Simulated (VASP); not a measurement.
# TePd (P6_3/mmc) in VASP: notebook, part 2 of 2

VASP 6.6.1. Earlier steps stand in the parts before.

### 3 Relaxation of cell and atoms, PBEsol, target pressure 10 GPa, at which the enthalpy is minimised

Contents of INCAR:

```
  ALGO = Normal
  EDIFF = 1E-6
  EDIFFG = -0.002
  ENCUT = 600
  GGA = PS
  IBRION = 2
  ISIF = 3
  ISMEAR = -1
  LASPH = T
  LCHARG = F
  LREAL = F
  LWAVE = F
  NELM = 60
  NSW = 100
  PREC = Accurate
  PSTRESS = 100.0
  SIGMA = 0.1
```

Contents of KPOINTS:

```
k-points
0
Gamma
  12 12 8
```

Contents of POSCAR:

```
TePd
1.0
    4.1582679779      0.0000000000      0.0000000000
   -2.0791339890      3.6011657046      0.0000000000
    0.0000000000      0.0000000000      5.6163440830
Te Pd
2 2
Direct
    0.3333333333      0.6666666667      0.2500000000
    0.6666666667      0.3333333333      0.7500000000
    0.0000000000      0.0000000000      0.0000000000
    0.0000000000      0.0000000000      0.5000000000
```

Potentials or basis: VASP PAW PBE potentials, release 64 (Te, Pd).

On the command line:

```sh
> cat potpaw_PBE.64/Te/POTCAR potpaw_PBE.64/Pd/POTCAR > POTCAR
> mpirun -np 1 vasp_std > vasp.out
```

OUTCAR:

```text
EDIFF = 1E-6
   EDIFFG = -0.002
   ENCUT = 600
   GGA = PS
   IBRION = 2
   ISIF = 3
   ISMEAR = -1
   LASPH = T
   LREAL = F
   NELM = 60
   NSW = 100
   PREC = Accurate
   PSTRESS = 100.0

 ion  position               nearest neighbor table
   1  0.333  0.667  0.250-   3 2.78   4 2.78   3 2.78   4 2.78   3 2.78   4 2.78
   2  0.667  0.333  0.750-   3 2.78   4 2.78   3 2.78   4 2.78   3 2.78   4 2.78
   3  0.000  0.000  0.000-   1 2.78   2 2.78   2 2.78   1 2.78   2 2.78   1 2.78   4 2.81   4 2.81

   4  0.000  0.000  0.500-   1 2.78   2 2.78   2 2.78   1 2.78   2 2.78   1 2.78   3 2.81   3 2.81

  LATTYP: Found a hexagonal cell.
 ALAT       =     4.1582679779
 C/A-ratio  =     1.3506450553

  Lattice vectors:

 A1 = (   4.1582679779,   0.0000000000,   0.0000000000)
 A2 = (  -2.0791339890,   3.6011657046,   0.0000000000)
 A3 = (   0.0000000000,   0.0000000000,   5.6163440830)

Analysis of symmetry for initial positions (statically):
=====================================================================
 Subroutine PRICEL returns:
 Original cell was already a primitive cell.

 Routine SETGRP: Setting up the symmetry group for a
 hexagonal supercell.

 Subroutine GETGRP returns: Found 24 space group operations
 (whereof 12 operations were pure point group operations)
 out of a pool of 24 trial point group operations.

The static configuration has the point symmetry D_3d.
 The point group associated with its full space group is D_6h.

Analysis of symmetry for dynamics (positions and initial velocities):
=====================================================================
 Subroutine PRICEL returns:
 Original cell was already a primitive cell.

 Routine SETGRP: Setting up the symmetry group for a
 hexagonal supercell.

 Subroutine GETGRP returns: Found 24 space group operations
 (whereof 12 operations were pure point group operations)
 out of a pool of 24 trial point group operations.

The dynamic configuration has the point symmetry D_3d.
 The point group associated with its full space group is D_6h.

[... 112 lines left out ...]
   PSTRESS=  100.0 pullay stress
   NELECT =      32.0000    total number of electrons
   NUPDOWN=      -1.0000    fix difference up-down
   EMIN   =  10.00;   EMAX   =-10.00  energy-range for DOS
   EFERMI =   0.00;   METHOD = LEGACY
   ISMEAR =    -1;   SIGMA  =   0.10  broadening in eV -4-tet -1-fermi 0-gaus
   EFERMI_NEDOS =   21; number of points for ismear=-14 and -15
   IALGO  =     38    algorithm
   IMIX   =      4    mixing-type and parameters
     AMIX     =   0.40;   BMIX     =  1.00
     AMIX_MAG =   1.60;   BMIX_MAG =  1.00
  volume/ion in A,a.u.               =      21.03       141.89
  Fermi-wavevector in a.u.,A,eV,Ry     =   1.186283  2.241750 19.147043  1.407268
  Thomas-Fermi vector in A             =   2.322459
   LORBIT       =      0    0 simple, 1 ext, 2 COOP (PROOUT), +10 PAW based schemes
   GGA     = PS    functional components
   LHFCALC =     F    Hartree Fock is set to
   AEXX    =    0.0000 exact exchange contribution
   IVDW    =     0    specifies the selected vdW correction
   LEPSILON=     F    determine dielectric tensor
   LRPA    =     F    only Hartree local field effects (RPA)
 conjugate gradient relaxation of ions
 non-spin polarized calculation
  energy-cutoff  :      600.00
  volume of cell :       84.10
 maximum number of plane-waves:      2854
 NGX is ok and might be reduce to    36
   NGX = 17   NGY = 17   NGZ = 23

--------------------------------------- Ionic step        1  -------------------------------------------

 number of electron      32.0000005 magnetization

 Free energy of the ion-electron system (eV)
  ---------------------------------------------------
  ext. energy  EPLUGINS =         0.00000000
  ---------------------------------------------------
  free energy    TOTEN  =       -20.54512386 eV

  energy without entropy =      -20.47858640  energy(sigma->0) =      -20.51185513

 E-fermi :   9.1630     XC(G=0): -11.3156

 val. band max:        9.1607156950   @ k =   0.3333   0.3333   0.1250
 cond. band min:       9.1819130511   @ k =   0.0833   0.0833   0.5000
 fundamental gap:      0.0211973560
 Fermi energy:         9.1629934426

 k-point     1 :       0.0000    0.0000    0.0000
  band No.  band energies     occupation
      1      -4.3864      2.00000
      2      -1.9233      2.00000
      3       2.5960      2.00000
      4       3.6485      2.00000
      5       3.6485      2.00000
      6       4.5883      2.00000
[... 658 lines left out ...]
  energy  without entropy=      -20.3279193276  energy(sigma->0) =      -20.35894170

  enthalpy is  TOTEN    =       -15.4903824123 eV   P V=        4.8995816668

[... ionic steps 4 to 7 ...]

--------------------------------------- Ionic step        8  -------------------------------------------

 number of electron      31.9999998 magnetization

------------------------ aborting loop because EDIFF is reached ----------------------------------------
[... 75 lines left out ...]
--------------------------------------- Ionic step       10  -------------------------------------------

 number of electron      31.9999998 magnetization

 Free energy of the ion-electron system (eV)
  ---------------------------------------------------
  ext. energy  EPLUGINS =         0.00000000
  ---------------------------------------------------
  free energy    TOTEN  =       -20.37703861 eV

  energy without entropy =      -20.31508380  energy(sigma->0) =      -20.34606121

 E-fermi :  10.3722     XC(G=0): -11.6821

 val. band max:       10.3650078064   @ k =   0.4167   0.1667   0.2500
 cond. band min:      10.3740669837   @ k =   0.0833   0.0833   0.5000
 fundamental gap:      0.0090591773
 Fermi energy:        10.3722464417

 k-point     1 :       0.0000    0.0000    0.0000
  band No.  band energies     occupation
      1      -3.8062      2.00000
      2      -0.9534      2.00000
      3       3.1839      2.00000
      4       4.2737      2.00000
      5       4.2737      2.00000
      6       5.2219      2.00000
[... 578 lines left out ...]
  energy  without entropy=      -20.3150838023  energy(sigma->0) =      -20.34606121

  enthalpy is  TOTEN    =       -15.4907172338 eV   P V=        4.8863213779

 reached required accuracy - stopping structural energy minimisation
```

OSZICAR:

```text
N       E                     dE             d eps       ncg     rms          rms(c)
DAV:   1     0.192667424558E+03    0.19267E+03   -0.15393E+04  3800   0.159E+03
DAV:   2    -0.111766699554E+02   -0.20384E+03   -0.19359E+03  4204   0.295E+02
[... 81 lines left out ...]
DAV:   4    -0.203775180267E+02   -0.73883E-07   -0.80120E-07  1992   0.822E-03
   9 F= -.15490709E+02 E0= -.15459744E+02  d E =-.211890E-04
       N       E                     dE             d eps       ncg     rms          rms(c)
DAV:   1    -0.203770865701E+02    0.43138E-03   -0.29137E-03  3892   0.385E-01    0.391E-02
DAV:   2    -0.203770507457E+02    0.35824E-04   -0.38997E-05  4168   0.536E-02    0.193E-02
DAV:   3    -0.203770385399E+02    0.12206E-04   -0.24072E-05  4112   0.390E-02    0.539E-03
DAV:   4    -0.203770386117E+02   -0.71812E-07   -0.12441E-06  2176   0.101E-02
  10 F= -.15490717E+02 E0= -.15459740E+02  d E =-.291433E-04
```

CONTCAR:

```text
TePd
   1.00000000000000
     4.0626238549357527   -0.0000000000071867    0.0000000000000000
    -2.0313119275229505    3.5183354643927998   -0.0000000000000000
    -0.0000000000000000   -0.0000000000000000    5.4770757782789294
  Te              Pd
     2     2
Direct
     0.3333333332999970    0.6666666667000030    0.2500000000000000
     0.6666666667000030    0.3333333332999970    0.7500000000000000
     0.0000000000000000    0.0000000000000000    0.0000000000000000
     1.0000000000000000    0.0000000000000000    0.5000000000000000

  0.00000000E+00  0.00000000E+00  0.00000000E+00
  0.00000000E+00  0.00000000E+00  0.00000000E+00
  0.00000000E+00  0.00000000E+00  0.00000000E+00
  0.00000000E+00  0.00000000E+00  0.00000000E+00
```

Wall time 9.4 min (1 thread of Intel Xeon 6975P-C (Granite Rapids), shared host); peak memory 0.37 GiB.

What came out:

| Quantity | Value |
| --- | --- |
| Free energy | -20.3770 eV |
| Relaxed volume | 19.57 Å³/atom |
| Relaxed cell | a = 4.063 Å, b = 4.063 Å, c = 5.477 Å, α = 90.00°, β = 90.00°, γ = 120.00° |
| Space group after relaxing (to 0.1 Å) | P6_3/mmc (No. 194) |
| Energy change on relaxing (the run minimises the enthalpy) | +42.0 meV/atom |
| Ionic steps | 10 |
| Pressure after relaxing | 10.0 GPa |
| Band gap on the k mesh | zero (bands 16 and 17 overlap by 1.47 eV) |

Step by step:
```
step  energy change (eV)  largest force (eV/Å)  pressure (GPa)  volume (Å³)
   1              0.0000                0.0000           -0.03        84.10
   2              1.4537                0.0000           37.87        69.08
   3              0.1552                0.0000            9.55        78.50
   4              0.1659                0.0000            9.93        78.32
   5              0.1730                0.0000           10.16        78.21
   6              0.1606                0.0000            9.79        78.41
   7              0.1670                0.0000            9.96        78.30
   8              0.1672                0.0000           10.00        78.30
   9              0.1676                0.0000           10.00        78.30
  10              0.1681                0.0000           10.01        78.29
```

Final structure:
```xyz
4
Lattice="4.0626 0.0000 0.0000 -2.0313 3.5183 0.0000 0.0000 0.0000 5.4771" Properties=species:S:1:pos:R:3 pbc="T T T"
Te    0.0000    2.3456    1.3693
Te    2.0313    1.1728    4.1078
Pd    0.0000    0.0000    0.0000
Pd    4.0626    0.0000    2.7385
```

Levels at points of the mesh, in eV from the Fermi level:
```
           k point  band 12  band 13  band 14  band 15  band 16  band 17  band 18  band 19  band 20
(0.00, 0.00, 0.00)    -2.41    -1.23    -1.23    -0.20     0.60     1.95     1.95     2.03     3.89
(0.50, 0.00, 0.00)    -3.18    -2.59    -2.46    -2.39    -1.61     0.97     2.52     3.85     3.95
(0.00, 0.00, 0.50)    -3.55    -1.97    -1.97     0.94     0.94     0.94     0.94     4.55     4.55
(0.50, 0.00, 0.50)    -3.21    -3.00    -3.00    -0.57    -0.57     0.57     0.57     3.49     3.49
```

Caveat: the cell is relaxed towards a set pressure, so the run minimises the enthalpy, not the energy; the PAW data sets were made with another functional, which shifts forces and pressure a little; spin-orbit coupling is left out, which moves the levels of the heavy elements.
